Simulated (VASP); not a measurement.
# LuTl3 (Pm-3m) in VASP: notebook, part 2 of 2

VASP 6.6.1.

## (4) Single point, PBEsol

This run uses another cell than the first one, of 27.94 Å³/atom.

INCAR

```
PREC     = Accurate       # precision mode
ENCUT    = 520            # plane-wave cutoff, eV
EDIFF    = 1E-6           # SCF threshold, eV
ISMEAR   = 1              # smearing method
SIGMA    = 0.3            # smearing width, eV
LREAL    = F              # projectors in reciprocal space
LASPH    = T              # aspherical terms in the spheres
NELM     = 80             # most SCF steps
ALGO     = Normal         # electronic algorithm
ISIF     = 2              # what is computed and relaxed
LWAVE    = F              # write WAVECAR
LCHARG   = T              # write CHGCAR
GGA      = PS             # functional
LELF     = T              # ELF
LVHAR    = T            
NBANDS   = 40             # bands
```

KPOINTS

```
Automatic mesh
0
Gamma
  5 5 5
```

POSCAR

```
LuTl3
1.0
    4.8165575289      0.0000000000      0.0000000000
    0.0000000000      4.8165575289      0.0000000000
    0.0000000000      0.0000000000      4.8165575289
Lu Tl
1 3
Direct
    0.0000000000      0.0000000000      0.0000000000
    0.0000000000      0.5000000000      0.5000000000
    0.5000000000      0.0000000000      0.5000000000
    0.5000000000      0.5000000000      0.0000000000
```

Potentials or basis: VASP PAW PBE potentials, release 64 (Lu, Tl_d).

Started as:

```bash
$ cat potpaw_PBE.64/Lu/POTCAR potpaw_PBE.64/Tl_d/POTCAR > POTCAR
$ mpirun -np 1 vasp_std > vasp.out
```

OUTCAR:

```text
PREC = Accurate
   ENCUT = 520
   EDIFF = 1E-6
   ISMEAR = 1
   LREAL = F
   LASPH = T
   NELM = 80
   ISIF = 2
   GGA = PS

 ion  position               nearest neighbor table
   1  0.000  0.000  0.000-   2 3.41   3 3.41   4 3.41   2 3.41   3 3.41   2 3.41   4 3.41   2 3.41
                             3 3.41   4 3.41   3 3.41   4 3.41
   2  0.000  0.500  0.500-   1 3.41   3 3.41   4 3.41   1 3.41   4 3.41   1 3.41   3 3.41   1 3.41
                             3 3.41   4 3.41   4 3.41   3 3.41
   3  0.500  0.000  0.500-   1 3.41   2 3.41   4 3.41   1 3.41   4 3.41   2 3.41   4 3.41   4 3.41
                             1 3.41   2 3.41   1 3.41   2 3.41
   4  0.500  0.500  0.000-   1 3.41   2 3.41   3 3.41   2 3.41   3 3.41   1 3.41   3 3.41   3 3.41
                             1 3.41   2 3.41   2 3.41   1 3.41

  LATTYP: Found a simple cubic cell.
 ALAT       =     4.8165575289

  Lattice vectors:

 A1 = (   4.8165575289,   0.0000000000,   0.0000000000)
 A2 = (   0.0000000000,   4.8165575289,   0.0000000000)
 A3 = (   0.0000000000,   0.0000000000,   4.8165575289)

Analysis of symmetry for initial positions (statically):
=====================================================================
 Subroutine PRICEL returns:
 Original cell was already a primitive cell.

 Routine SETGRP: Setting up the symmetry group for a
 simple cubic supercell.

 Subroutine GETGRP returns: Found 48 space group operations
 (whereof 48 operations were pure point group operations)
 out of a pool of 48 trial point group operations.

The static configuration has the point symmetry O_h .

Analysis of symmetry for dynamics (positions and initial velocities):
=====================================================================
 Subroutine PRICEL returns:
 Original cell was already a primitive cell.

 Routine SETGRP: Setting up the symmetry group for a
 simple cubic supercell.

 Subroutine GETGRP returns: Found 48 space group operations
 (whereof 48 operations were pure point group operations)
 out of a pool of 48 trial point group operations.

The dynamic configuration has the point symmetry O_h .
[... 109 lines left out ...]
  volume/ion in A,a.u.               =      27.94       188.52
  Fermi-wavevector in a.u.,A,eV,Ry     =   1.359559  2.569194 25.149019  1.848401
  Thomas-Fermi vector in A             =   2.486297
   LORBIT       =      0    0 simple, 1 ext, 2 COOP (PROOUT), +10 PAW based schemes
   GGA     = PS    functional components
   LHFCALC =     F    Hartree Fock is set to
   AEXX    =    0.0000 exact exchange contribution
   IVDW    =     0    specifies the selected vdW correction
   LEPSILON=     F    determine dielectric tensor
   LRPA    =     F    only Hartree local field effects (RPA)
 non-spin polarized calculation
 Methfessel and Paxton  Order N= 1 SIGMA  =   0.30
  energy-cutoff  :      520.00
  volume of cell :      111.74
 maximum number of plane-waves:      3034
 NGX is ok and might be reduce to    36
   NGX = 17   NGY = 17   NGZ = 17

 number of electron      64.0000042 magnetization

 Free energy of the ion-electron system (eV)
  ---------------------------------------------------
  ext. energy  EPLUGINS =         0.00000000
  ---------------------------------------------------
  free energy    TOTEN  =       -13.49339481 eV

  energy without entropy =      -13.46703300  energy(sigma->0) =      -13.48460754

 E-fermi :   5.5894     XC(G=0): -10.6259

 val. band max:        5.5479790840   @ k =   0.2000   0.2000   0.2000
 cond. band min:       5.5960652992   @ k =   0.2000   0.2000   0.0000
 fundamental gap:      0.0480862152
 Fermi energy:         5.5894120726

 k-point     1 :       0.0000    0.0000    0.0000
  band No.  band energies     occupation
      1     -51.5704      2.00000
      2     -22.1871      2.00000
      3     -22.1871      2.00000
      4     -22.1871      2.00000
      5      -6.1065      2.00000
      6      -6.0848      2.00000
[... 419 lines left out ...]
     39       9.4132     -0.00000
     40      12.9250      0.00000

------------------------ aborting loop because EDIFF is reached ----------------------------------------

  FORCE on cell =-STRESS in cart. coord.  units (eV):
  Direction    XX          YY          ZZ          XY          YZ          ZX
  --------------------------------------------------------------------------------------
  -------------------------------------------------------------------------------------
  Total       -3.2752901     -3.2752901     -3.2752901     -0.0000000      0.0000000     -0.0000000
  in kB      -46.9623802    -46.9623802    -46.9623802     -0.0000000      0.0000000     -0.0000000
  external PRESSURE =     -46.9623802 kB  Pullay stress =       0.0000000 kB

 VOLUME and BASIS-vectors are now :
 -----------------------------------------------------------------------------
  energy-cutoff  :      520.00
  volume of cell :      111.74
      direct lattice vectors                 reciprocal lattice vectors
     4.816557529  0.000000000  0.000000000     0.207617161  0.000000000  0.000000000
     0.000000000  4.816557529  0.000000000     0.000000000  0.207617161  0.000000000
     0.000000000  0.000000000  4.816557529     0.000000000  0.000000000  0.207617161

 POSITION                                       TOTAL-FORCE (eV/Angst)
 -----------------------------------------------------------------------------------
      0.00000      0.00000      0.00000         0.000000      0.000000      0.000000
      0.00000      2.40828      2.40828         0.000000      0.000000      0.000000
      2.40828      0.00000      2.40828         0.000000      0.000000      0.000000
      2.40828      2.40828      0.00000         0.000000      0.000000      0.000000
 -----------------------------------------------------------------------------------
    total drift:                                0.000000      0.000000      0.000000

  FREE ENERGIE OF THE ION-ELECTRON SYSTEM (eV)
  ---------------------------------------------------
  free  energy   TOTEN  =       -13.4933948064 eV

  energy  without entropy=      -13.4670330006  energy(sigma->0) =      -13.48460754
```

OSZICAR:

```text
N       E                     dE             d eps       ncg     rms          rms(c)
DAV:   1     0.448719252328E+03    0.44872E+03   -0.29413E+04  1144   0.430E+03
DAV:   2     0.240758408125E+02   -0.42464E+03   -0.40382E+03   944   0.657E+02
DAV:   3    -0.116445441330E+02   -0.35720E+02   -0.34815E+02   912   0.115E+02
DAV:   4    -0.137433432138E+02   -0.20988E+01   -0.20860E+01  1080   0.252E+01
DAV:   5    -0.138321216300E+02   -0.88778E-01   -0.88657E-01  1104   0.447E+00    0.654E+00
DAV:   6    -0.135619900590E+02    0.27013E+00   -0.58052E-01  1104   0.957E+00    0.385E+00
DAV:   7    -0.134968323621E+02    0.65158E-01   -0.23238E-01  1096   0.343E+00    0.136E+00
DAV:   8    -0.134931568110E+02    0.36756E-02   -0.20387E-02  1136   0.145E+00    0.218E-01
DAV:   9    -0.134933340413E+02   -0.17723E-03   -0.12612E-03  1088   0.357E-01    0.965E-02
DAV:  10    -0.134933990671E+02   -0.65026E-04   -0.22530E-04  1160   0.108E-01    0.141E-02
DAV:  11    -0.134933942054E+02    0.48617E-05   -0.33528E-05  1056   0.492E-02    0.680E-03
DAV:  12    -0.134933948064E+02   -0.60097E-06   -0.24270E-06   680   0.173E-02
   1 F= -.13493395E+02 E0= -.13484608E+02  d E =-.263618E-01
```

stdout:

```text
POSCAR found type information on POSCAR LuTl
 POSCAR found :  2 types and       4 ions
 scaLAPACK will be used
 -----------------------------------------------------------------------------
|                                                                             |
|                                                                             |
|     You enforced a specific xc type in the INCAR file but a different       |
|     I HOPE YOU KNOW WHAT YOU ARE DOING!                                     |
|                                                                             |
 -----------------------------------------------------------------------------

 LDA part: xc-table for (Slater+PW92), standard interpolation
 POSCAR, INCAR and KPOINTS ok, starting setup
 FFT: planning ... GRIDC
 FFT: planning ... GRID_SOFT
 FFT: planning ... GRID
 WAVECAR not read
 entering main loop
```

Wall time 18 s (1 thread of Intel Xeon 6975P-C (Granite Rapids), shared host); peak memory 0.22 GiB.

What came out:

| Item | Value |
| --- | --- |
| Free energy | -13.4934 eV |
| Pressure | -4.7 GPa |
| Band gap on the k mesh | zero (bands 32 and 33 overlap by 1.96 eV) |

Levels at points of the mesh, in eV from the Fermi level:
```tsv
k point	band 30	band 31	band 32	band 33	band 34	band 35
(0.00, 0.00, 0.00)	-1.27	-1.27	-1.27	1.97	2.33	2.33
```

Caveat: the cell stands under tension; so wide a smearing shifts energies and pressures; the PAW data sets were made with another functional, which shifts forces and pressure a little; spin-orbit coupling is left out, which moves the levels of the heavy elements.

## (5) The runs side by side

```csv
cell,gap on the mesh (eV),pressure (GPa)
"a = 4.699 Å, 4 atoms",none,-1.8
"a = 4.759 Å, 4 atoms",none,-3.5
"a = 4.817 Å, 4 atoms",none,-4.7
```

Alike in all rows: task single point; level PBEsol; potentials or basis VASP PAW PBE potentials, release 64 (Lu, Tl_d); no spin polarisation; k mesh 5 × 5 × 5; cutoff (eV) 520; smearing methfessel-paxton 0.3 eV.

Caveats: so wide a smearing shifts energies and pressures; the PAW data sets were made with another functional, which shifts forces and pressure a little; spin-orbit coupling is left out, which moves the levels of the heavy elements; the cell stands under tension (at least some runs).

Absolute energies hang on the potentials; compare differences alone.
